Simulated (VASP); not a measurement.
# HfB2 (P1) in VASP: settings compared, part 2 of 2

VASP 6.6.1. Earlier steps stand in the parts before.

### Step 4. Single point, BLYP+D4

Contents of INCAR:

```
  AGGAC = 1.0
  AGGAX = 1.0
  ALDAC = 0.0
  ALDAX = 1.0
  ALGO = Fast
  EDIFF = 1E-7
  ENCUT = 520
  GGA = B5
  ISIF = 2
  ISMEAR = 0
  IVDW = 13
  LASPH = True
  LCHARG = False
  LREAL = False
  LWAVE = False
  NBANDS = 15
  NELM = 100
  PREC = Accurate
  SIGMA = 0.01
  VDW_A1 = 0.44488865
  VDW_A2 = 4.0933009
  VDW_S6 = 1.0
  VDW_S8 = 2.34076671
```

Contents of KPOINTS:

```
k-points
0
Gamma
  6 6 5
```

Contents of POSCAR:

```
HfB2
1.0
    3.1400000000      0.0000000000      0.0000000000
   -1.5700000000      2.7193197679      0.0000000000
    0.0000000000      0.0000000000      3.4800000000
Hf B
1 2
Direct
   -0.0004538016     -0.0014687497      0.0012117816
    0.6689504565      0.3347384926      0.4957887931
    0.3311522253      0.6661044506      0.5030816092
```

Potentials or basis: VASP PAW PBE potentials, release 64 (Hf_pv, B).

On the command line:

```
$ cat potpaw_PBE.64/Hf_pv/POTCAR potpaw_PBE.64/B/POTCAR > POTCAR
$ mpirun -np 1 vasp_std > vasp.out
```

OUTCAR:

```text
EDIFF = 1E-7
   ENCUT = 520
   GGA = B5
   ISIF = 2
   ISMEAR = 0
   IVDW = 13
   LASPH = True
   LREAL = False
   NELM = 100
   PREC = Accurate

 ion  position               nearest neighbor table
   1  1.000  0.999  0.001-   2 2.49   2 2.50   3 2.50   2 2.51   3 2.51   3 2.51   3 2.51   3 2.52
                             2 2.52   3 2.52   2 2.53   2 2.53
   2  0.669  0.335  0.496-   3 1.80   3 1.82   3 1.82   1 2.49   1 2.50   1 2.51   1 2.52   1 2.53
                             1 2.53
   3  0.331  0.666  0.503-   2 1.80   2 1.82   2 1.82   1 2.50   1 2.51   1 2.51   1 2.51   1 2.52
                             1 2.52

  LATTYP: Found a hexagonal cell.
 ALAT       =     3.1400000000
 C/A-ratio  =     1.1082802548

  Lattice vectors:

 A1 = (   3.1400000000,   0.0000000000,   0.0000000000)
 A2 = (  -1.5700000000,   2.7193197679,   0.0000000000)
 A3 = (   0.0000000000,   0.0000000000,   3.4800000000)

Analysis of symmetry for initial positions (statically):
=====================================================================
 Subroutine PRICEL returns:
 Original cell was already a primitive cell.

 Routine SETGRP: Setting up the symmetry group for a
 hexagonal supercell.

 Subroutine GETGRP returns: Found  1 space group operations
 (whereof  1 operations were pure point group operations)
 out of a pool of 24 trial point group operations.

The static configuration has the point symmetry C_1 .

Analysis of symmetry for dynamics (positions and initial velocities):
=====================================================================
 Subroutine PRICEL returns:
 Original cell was already a primitive cell.

 Routine SETGRP: Setting up the symmetry group for a
 hexagonal supercell.

 Subroutine GETGRP returns: Found  1 space group operations
 (whereof  1 operations were pure point group operations)
 out of a pool of 24 trial point group operations.

The dynamic configuration has the point symmetry C_1 .

 Subroutine INISYM returns: Found  1 space group operations
 (whereof  1 operations are pure point group operations),
 and found     1 'primitive' translations

[... 132 lines left out ...]
 maximum number of plane-waves:       816
   NGX = 11   NGY = 11   NGZ = 13

 number of electron      15.9999998 magnetization

 Free energy of the ion-electron system (eV)
  ---------------------------------------------------
  ext. energy  EPLUGINS =         0.00000000
  ---------------------------------------------------
  free energy    TOTEN  =       -23.31184238 eV

  energy without entropy =      -23.31171818  energy(sigma->0) =      -23.31178028

 E-fermi :   7.8337     XC(G=0): -11.9466

 val. band max:        7.8327506844   @ k =   0.3333   0.1667   0.0000
 cond. band min:       7.8346949921   @ k =   0.5000  -0.1667   0.0000
 fundamental gap:      0.0019443078
 Fermi energy:         7.8337228246

 k-point     1 :       0.0000    0.0000    0.0000
  band No.  band energies     occupation
      1     -22.5219      2.00000
      2     -22.0031      2.00000
      3     -21.9996      2.00000
      4      -5.4531      2.00000
      5       5.1754      2.00000
      6       5.2770      2.00000
      7       5.2867      2.00000
      8       5.4440      2.00000
      9      12.0737      0.00000
     10      12.0898      0.00000
     11      12.6401      0.00000
     12      12.7012      0.00000
     13      13.1678      0.00000
     14      13.1890      0.00000
[... 401 lines left out ...]
      2     -22.1895      2.00000
      3     -22.0391      2.00000
      4      -4.3437      2.00000
      5       3.0549      2.00000
      6       4.1315      2.00000
      7       5.1740      2.00000
      8       7.0856      2.00000
      9       9.7184      0.00000
     10      10.0648      0.00000
     11      12.6207      0.00000
     12      12.8414      0.00000
     13      14.1560      0.00000
     14      15.3056      0.00000
     15      16.3211      0.00000

 [... further k-points ...]

------------------------ aborting loop because EDIFF is reached ----------------------------------------

  DFT-D4 for vdW energy calculation

  Edisp (eV):   -1.75020

  FORCE on cell =-STRESS in cart. coord.  units (eV):
  Direction    XX          YY          ZZ          XY          YZ          ZX
  --------------------------------------------------------------------------------------
  -------------------------------------------------------------------------------------
  Total      -0.57646    -0.50922    -0.57734    -0.05327    -0.00659    -0.00727
  in kB     -31.08232   -27.45678   -31.12960    -2.87204    -0.35546    -0.39204
  external pressure =      -29.89 kB  Pullay stress =        0.00 kB

 VOLUME and BASIS-vectors are now :
 -----------------------------------------------------------------------------
  energy-cutoff  :      520.00
  volume of cell :       29.71
      direct lattice vectors                 reciprocal lattice vectors
     3.140000000  0.000000000  0.000000000     0.318471338  0.183869512  0.000000000
    -1.570000000  2.719319768  0.000000000     0.000000000  0.367739025  0.000000000
     0.000000000  0.000000000  3.480000000     0.000000000  0.000000000  0.287356322

 POSITION                                       TOTAL-FORCE (eV/Angst)
 -----------------------------------------------------------------------------------
      1.57088      2.71533      0.00422        -0.018411      0.068041     -0.087050
      1.57497      0.91026      1.72534        -0.075464     -0.074534      0.155264
     -0.00597      1.81135      1.75072         0.093875      0.006494     -0.068213
 -----------------------------------------------------------------------------------
    total drift:                                0.000011     -0.000044      0.000047

  FREE ENERGIE OF THE ION-ELECTRON SYSTEM (eV)
  ---------------------------------------------------
  free  energy   TOTEN  =       -25.0620446357 eV

  energy  without entropy=      -25.0619204384  energy(sigma->0) =      -25.06198254
```

OSZICAR:

```text
N       E                     dE             d eps       ncg     rms          rms(c)
DAV:   1     0.313972374747E+02    0.31397E+02   -0.80407E+03  2760   0.101E+03
DAV:   2    -0.245757394128E+02   -0.55973E+02   -0.52619E+02  3664   0.221E+02
DAV:   3    -0.261060296808E+02   -0.15303E+01   -0.15187E+01  3677   0.266E+01
DAV:   4    -0.261129086651E+02   -0.68790E-02   -0.68782E-02  3166   0.216E+00
DAV:   5    -0.261129571854E+02   -0.48520E-04   -0.48517E-04  3733   0.155E-01    0.498E+01
RMM:   6    -0.233940764784E+02    0.27189E+01   -0.32435E+00  2934   0.878E+00    0.348E+01
RMM:   7    -0.234093144928E+02   -0.15238E-01   -0.18858E+00  3200   0.672E+00    0.130E+01
RMM:   8    -0.233277548470E+02    0.81560E-01   -0.30982E-01  2835   0.333E+00    0.161E+00
RMM:   9    -0.233121032762E+02    0.15652E-01   -0.27742E-02  3292   0.988E-01    0.712E-01
RMM:  10    -0.233120282694E+02    0.75007E-04   -0.32175E-03  3789   0.334E-01    0.357E-01
RMM:  11    -0.233119691161E+02    0.59153E-04   -0.95263E-04  3271   0.172E-01    0.322E-01
RMM:  12    -0.233118389743E+02    0.13014E-03   -0.19749E-04  3340   0.834E-02    0.492E-02
RMM:  13    -0.233118416991E+02   -0.27247E-05   -0.22779E-05  3799   0.258E-02    0.992E-03
RMM:  14    -0.233118420719E+02   -0.37290E-06   -0.43060E-06  3771   0.112E-02    0.146E-02
RMM:  15    -0.233118428253E+02   -0.75334E-06   -0.93389E-07  3405   0.546E-03    0.312E-02
RMM:  16    -0.233118423548E+02    0.47044E-06   -0.59572E-07  3236   0.420E-03    0.426E-04
RMM:  17    -0.233118423761E+02   -0.21283E-07   -0.11876E-07  2726   0.184E-03
   1 F= -.25062045E+02 E0= -.25061983E+02  d E =-.124197E-03
```

stdout:

```text
POSCAR found type information on POSCAR HfB
 POSCAR found :  2 types and       3 ions
 scaLAPACK will be used
 -----------------------------------------------------------------------------
|                                                                             |
|                                                                             |
|     You enforced a specific xc type in the INCAR file but a different       |
|     I HOPE YOU KNOW WHAT YOU ARE DOING!                                     |
|                                                                             |
 -----------------------------------------------------------------------------

 LDA part: xc-table for (Slater(with rela. corr.)+VWN5), standard interpolation
 POSCAR, INCAR and KPOINTS ok, starting setup
 FFT: planning ... GRIDC
 FFT: planning ... GRID_SOFT
 FFT: planning ... GRID
 WAVECAR not read
 entering main loop
```

Run time: 31 s. Hardware: 1 thread of Intel Xeon Platinum 8559C (Emerald Rapids), shared host; peak memory 0.16 GiB.

What came out:

| Quantity | Value |
| --- | --- |
| Free energy | -25.0620 eV |
| Pressure | -3.0 GPa |
| Largest force | 0.188 eV/Å |
| Band gap on the k mesh | none (metal or under the smearing width) |
| Dispersion energy per atom | -0.583 eV |

Forces in eV/Å, atoms in the order of the input:
```
Hf  -0.018  0.068 -0.087
B   -0.075 -0.075  0.155
B    0.094  0.006 -0.068
```

Stress tensor (GPa, compression positive):
```
-3.11 -0.29 -0.04
-0.29 -2.75 -0.04
-0.04 -0.04 -3.11
```

Levels at points of the mesh, in eV from the Fermi level:
```tsv
k point	band 5	band 6	band 7	band 8	band 9	band 10	band 11	band 12
(0.00, 0.00, 0.00)	-2.66	-2.56	-2.55	-2.39	4.24	4.26	4.81	4.87
(0.50, 0.00, 0.00)	-8.66	-3.75	-3.09	-2.42	2.37	3.00	5.78	5.88
(0.00, 0.50, 0.00)	-8.68	-3.80	-3.13	-2.44	2.46	3.00	5.80	5.89
(0.50, 0.50, 0.00)	-8.68	-3.80	-3.13	-2.44	2.47	3.00	5.80	5.89
```

Caveat: the k mesh is coarse (spacing up to 0.39 Å⁻¹), so the values aren't converged; the PAW data sets were made with another functional, which shifts forces and pressure a little; pairwise dispersion overbinds metals, which lowers pressure and volume.

### Step 5. Overview

```csv
level,cell,k mesh,smearing,mesh quality,gap on the mesh (eV),pressure (GPa)
PBE,volume scaled by 1.06,10 × 10 × 8,fermi-dirac 0.05 eV,not flagged,none,-12.4
PBE,volume scaled by 0.96,10 × 10 × 8,fermi-dirac 0.05 eV,not flagged,none,12.4
BLYP+D4,as given,6 × 6 × 5,gaussian 0.01 eV,coarse,none,-3.0
```

Alike in all rows: task single point; potentials or basis VASP PAW PBE potentials, release 64 (Hf_pv, B); no spin polarisation; cutoff (eV) 520.

Caveats: some runs use coarse meshes; the PAW data sets were made with another functional, which shifts forces and pressure a little (some runs); pairwise dispersion overbinds metals, which lowers pressure and volume (some runs).

Absolute energies hang on the potentials; compare differences alone.
